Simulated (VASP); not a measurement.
## Lattice vibrations of ZnCu

Wanted: whether ZnCu is dynamically stable, and its vibrational spectrum. The start is a cell from a database of measured crystal structures.

Calculated with VASP 6.6.1; PBEsol; plane waves and PAW (Zn, Cu).

This is a report of a sequence of runs, with most program output left out.

## (1) The starting structure

It takes space group Pm-3m (No. 221, cubic). The conventional cell has a = 2.945 Å, b = 2.945 Å, c = 2.945 Å, α = 90.00°, β = 90.00°, γ = 90.00°. Nearest to Zn lie 8 Cu at 2.55 Å. Nearest to Cu lie 8 Zn at 2.55 Å. Farther neighbours are not listed.

Coordinates:

```
Zn Cu
1.0
     2.94500    0.00000    0.00000
     0.00000    2.94500    0.00000
     0.00000    0.00000    2.94500
Zn Cu
1 1
Direct
  0.50000 0.50000 0.50000
  0.00000 0.00000 0.00000
```

## (2) Relax the host

The later steps need the crystal at this functional's own lattice; a raised cutoff keeps the stress reliable while the cell changes.

Input file INCAR:

```
SYSTEM = ZnCu
PREC = Accurate
ENCUT = 390
EDIFF = 1E-06
NELM = 120
ISMEAR = 1
SIGMA = 0.15
LREAL = .FALSE.
ALGO = Normal
GGA = PS
NBANDS = 17
LASPH = .TRUE.
LORBIT = 11
LWAVE = .FALSE.
LCHARG = .FALSE.
KPAR = 4
IBRION = 2
NSW = 40
ISIF = 3
EDIFFG = -0.02
POTIM = 0.4
```

Input file POSCAR:

```
ZnCu
1.0
    2.9450000000      0.0000000000      0.0000000000
    0.0000000000      2.9450000000      0.0000000000
    0.0000000000      0.0000000000      2.9450000000
Zn Cu
1 1
Direct
    0.5000000000      0.5000000000      0.5000000000
    0.0000000000      0.0000000000      0.0000000000
```

Input file KPOINTS:

```
Automatic mesh
0
Gamma
11 11 11
0 0 0
```

The projector-augmented-wave data sets are Zn and Cu (PBE family, release 64).

Launch:

```sh
$ mpirun -np 4 vasp_std
```

Wall time 14 s (4 MPI ranks of Intel Xeon Platinum 8488C (Sapphire Rapids), shared host); peak memory 0.57 GiB.

This run has no spin polarisation. Its electron count is odd, so without a moment it is a metal by construction. The PAW data sets were made with PBE, which is usual practice but a small mismatch for other functionals. The run keeps the 48 symmetry operations of its start, so it cannot find a distortion of lower symmetry.

The steps of the relaxation:

| step | energy less that of the first step (eV) | largest force (eV/Å) | pressure (GPa) | volume (Å³) |
| --- | --- | --- | --- | --- |
| 1 | 0.0000 | 0.0000 | -5.00 | 25.54 |
| 2 | -0.0155 | 0.0000 | 1.03 | 24.38 |
| 3 | -0.0160 | 0.0000 | -0.02 | 24.56 |

| conventional cell, symmetrised | before | after | change |
| --- | --- | --- | --- |
| a (Å) | 2.945 | 2.907 | -1.3 % |
| b (Å) | 2.945 | 2.907 | -1.3 % |
| c (Å) | 2.945 | 2.907 | -1.3 % |
| volume (Å³/atom) | 12.77 | 12.28 | -3.9 % |

The relaxed structure:

```
Zn Cu
1.0
     2.90658    0.00000    0.00000
     0.00000    2.90658    0.00000
     0.00000    0.00000    2.90658
Zn Cu
1 1
Direct
  0.50000 0.50000 0.50000
  0.00000 0.00000 0.00000
```

This step gave:

```yaml
electronic_steps: 27
electrons: 23
free_energy_toten: -6.105 eV
fermi_energy: 5.655 eV
pressure: -0.02214 GPa
metallic: yes
```

The run ended after 3 ionic steps, 0.016 eV below its first step, once forces and stress met EDIFFG = -0.02.

## (3) Tight relaxation

Force constants are second derivatives, so residual forces and stress must first be far smaller than in an ordinary relaxation. Mesh or cutoff differ from the step before, as the input shows, which can move the cell too.

Input file INCAR:

```
SYSTEM = ZnCu
PREC = Accurate
ENCUT = 360
EDIFF = 1E-08
NELM = 120
ISMEAR = 1
SIGMA = 0.2
LREAL = .FALSE.
ALGO = Fast
GGA = PS
NBANDS = 17
LASPH = .TRUE.
LORBIT = 11
LWAVE = .FALSE.
LCHARG = .FALSE.
KPAR = 4
IBRION = 1
NSW = 30
ISIF = 3
EDIFFG = -0.002
POTIM = 0.4
```

Input file POSCAR:

```
ZnCu
1.0
    2.9065787539      0.0000000000      0.0000000000
    0.0000000000      2.9065787539      0.0000000000
    0.0000000000      0.0000000000      2.9065787539
Zn Cu
1 1
Direct
    0.5000000000      0.5000000000      0.5000000000
    0.0000000000      0.0000000000      0.0000000000
```

KPOINTS is that of step 2.

Launch:

```sh
$ mpirun -np 4 vasp_std
```

Elapsed: 21 s, on 4 MPI ranks; peak memory 0.52 GiB; 79 s of CPU time.

Little changed from the start: no atom moved by 0.005 Å and no cell edge by 0.1 %.

This step gave:

```yaml
electronic_steps: 53
free_energy_toten: -6.104 eV
energy_at_zero_smearing: -6.103 eV
fermi_energy: 5.638 eV
pressure: 0.001413 GPa
```

The run ended after 5 ionic steps, 0.000 eV below its first step, once forces and stress met EDIFFG = -0.002.

## (4) Force constants in the supercell

System of this step: ZnCu. The cell holds 54 atoms: 27 Zn and 27 Cu. Cell: a = 8.727 Å, b = 8.727 Å, c = 8.727 Å, α = 90.0°, β = 90.0°, γ = 90.0°. It derives from ZnCu.

Each independent atom is moved by 0.015 Å both ways; the forces give the force constants out to half the supercell.

Input file INCAR:

```
SYSTEM = ZnCu
PREC = Accurate
ENCUT = 360
EDIFF = 1E-07
NELM = 120
ISMEAR = 1
SIGMA = 0.2
LREAL = Auto
ALGO = Fast
GGA = PS
NBANDS = 360
LASPH = .TRUE.
LWAVE = .FALSE.
LCHARG = .FALSE.
KPAR = 4
IBRION = 6
NSW = 1
NFREE = 2
POTIM = 0.015
ISIF = 0
ADDGRID = .TRUE.
```

Input file POSCAR:

```
ZnCu
1.0
    8.7269137293      0.0000000000      0.0000000000
    0.0000000000      8.7269137293      0.0000000000
    0.0000000000      0.0000000000      8.7269137293
Zn Cu
27 27
Direct
    0.1666666667      0.1666666667      0.1666666667
    0.1666666667      0.1666666667      0.5000000000
    0.1666666667      0.1666666667      0.8333333333
    0.1666666667      0.5000000000      0.1666666667
    0.1666666667      0.5000000000      0.5000000000
    0.1666666667      0.5000000000      0.8333333333
    0.1666666667      0.8333333333      0.1666666667
    0.1666666667      0.8333333333      0.5000000000
    0.1666666667      0.8333333333      0.8333333333
    0.5000000000      0.1666666667      0.1666666667
    0.5000000000      0.1666666667      0.5000000000
    0.5000000000      0.1666666667      0.8333333333
    0.5000000000      0.5000000000      0.1666666667
    0.5000000000      0.5000000000      0.5000000000
    0.5000000000      0.5000000000      0.8333333333
    0.5000000000      0.8333333333      0.1666666667
    0.5000000000      0.8333333333      0.5000000000
    0.5000000000      0.8333333333      0.8333333333
    0.8333333333      0.1666666667      0.1666666667
    0.8333333333      0.1666666667      0.5000000000
    0.8333333333      0.1666666667      0.8333333333
    0.8333333333      0.5000000000      0.1666666667
    0.8333333333      0.5000000000      0.5000000000
    0.8333333333      0.5000000000      0.8333333333
    0.8333333333      0.8333333333      0.1666666667
    0.8333333333      0.8333333333      0.5000000000
    0.8333333333      0.8333333333      0.8333333333
    0.0000000000      0.0000000000      0.0000000000
    0.0000000000      0.0000000000      0.3333333333
    0.0000000000      0.0000000000      0.6666666667
    0.0000000000      0.3333333333      0.0000000000
    0.0000000000      0.3333333333      0.3333333333
    0.0000000000      0.3333333333      0.6666666667
    0.0000000000      0.6666666667      0.0000000000
    0.0000000000      0.6666666667      0.3333333333
    0.0000000000      0.6666666667      0.6666666667
    0.3333333333      0.0000000000      0.0000000000
    0.3333333333      0.0000000000      0.3333333333
    0.3333333333      0.0000000000      0.6666666667
    0.3333333333      0.3333333333      0.0000000000
    0.3333333333      0.3333333333      0.3333333333
    0.3333333333      0.3333333333      0.6666666667
    0.3333333333      0.6666666667      0.0000000000
    0.3333333333      0.6666666667      0.3333333333
    0.3333333333      0.6666666667      0.6666666667
    0.6666666667      0.0000000000      0.0000000000
    0.6666666667      0.0000000000      0.3333333333
    0.6666666667      0.0000000000      0.6666666667
    0.6666666667      0.3333333333      0.0000000000
    0.6666666667      0.3333333333      0.3333333333
    0.6666666667      0.3333333333      0.6666666667
    0.6666666667      0.6666666667      0.0000000000
    0.6666666667      0.6666666667      0.3333333333
    0.6666666667      0.6666666667      0.6666666667
```

Input file KPOINTS:

```
Automatic mesh
0
Gamma
4 4 4
0 0 0
```

Launch:

```sh
$ mpirun -np 4 vasp_std
```

The job ended after 1.6 h (4 MPI ranks; peak memory 11 GiB; 6.3 h of CPU time).

The last energy, forces, stress and levels in OUTCAR belong to the last displaced cell, not to the cell of POSCAR.

Numbers from this step:

- electrons: 621
- lowest frequency: -50.91 cm⁻¹
- highest frequency: 235.5 cm⁻¹
- dynamically stable: no

No long-range dipole term. Phonon branches along the path, in cm⁻¹:

| point | branch 1 | branch 2 | branch 3 | branch 4 | branch 5 | branch 6 |
| --- | --- | --- | --- | --- | --- | --- |
| Γ | 0 | 0 | 0 | 209 | 209 | 209 |
| 0.53 of the way | 93 | 93 | 113 | 193 | 193 | 201 |
| X | 154 | 154 | 154 | 154 | 162 | 187 |
| 0.53 of the way | 66 | 76 | 155 | 158 | 217 | 223 |
| M | -51 | -51 | 156 | 161 | 235 | 235 |
| 0.47 of the way | 39 | 125 | 133 | 179 | 183 | 225 |
| Γ | 0 | 0 | 0 | 209 | 209 | 209 |
| 0.53 of the way | 93 | 93 | 104 | 201 | 201 | 207 |
| R | 144 | 144 | 144 | 169 | 169 | 169 |
| 0.53 of the way | 72 | 90 | 146 | 160 | 214 | 221 |
| X | 154 | 154 | 154 | 154 | 162 | 187 |
| jump to M | -51 | -51 | 156 | 161 | 235 | 235 |
| 0.53 of the way | 77 | 77 | 152 | 163 | 212 | 212 |
| R | 144 | 144 | 144 | 169 | 169 | 169 |

The phonon density of states by frequency; read off at these points:

| frequency (cm⁻¹) | phonon density of states (states/cm⁻¹/cell) |
| --- | --- |
| -60.0 | 0 |
| -50.0 | 7.3e-4 |
| -40.0 | 0.00208 |
| -30.0 | 0.00243 |
| -20.0 | 0.00187 |
| -10.0 | 0.00117 |
| 0.0 | 5.6e-4 |
| 10.0 | 0.00115 |
| 20.0 | 0.00270 |
| 30.0 | 0.00610 |
| 40.0 | 0.0103 |
| 50.0 | 0.0153 |
| 60.0 | 0.0193 |
| 70.0 | 0.0268 |
| 71.7 | 0.0276 |
| 80.0 | 0.0267 |
| 90.0 | 0.0237 |
| 100.0 | 0.0193 |
| 110.0 | 0.0213 |
| 120.0 | 0.0216 |
| 130.0 | 0.0245 |
| 140.0 | 0.0317 |
| 150.0 | 0.0374 |
| 160.0 | 0.0402 |
| 165.1 | 0.0459 |
| 170.0 | 0.0384 |
| 180.0 | 0.0283 |
| 190.0 | 0.0263 |
| 200.0 | 0.0303 |
| 210.0 | 0.0527 |
| 215.8 | 0.0737 |
| 220.0 | 0.0649 |
| 230.0 | 0.0237 |
| 240.0 | 4.2e-4 |
| 250.0 | 0 |

## (5) Results

| Property | Result |
| --- | --- |
| highest frequency | 235 cm⁻¹ |
| lowest frequency | -50.9 cm⁻¹ |

In words: The spectrum reaches 235 cm⁻¹, and its lowest point lies at -51 cm⁻¹. Imaginary modes (printed as negative) make the structure unstable in the harmonic picture at these settings. Where their wave vectors fit the supercell they are computed directly; elsewhere they may come from the interpolation. Frequencies between the wave vectors that fit the supercell are interpolated.

[Lines on the potential files, build, host, timing and source positions are cut from VASP's logs without a mark.]

[Logs are printed without paths, hosts, clocks, repeated set-up lines and the standing remarks that a program may print on its own settings, such as how far it seeks lower states.]

[Hosts, paths, dates, database ids (printed as entryN), source tags and the programs' standing remarks are cut or masked in the printed files.]

[Runs that stopped without an error message from VASP are left out.]
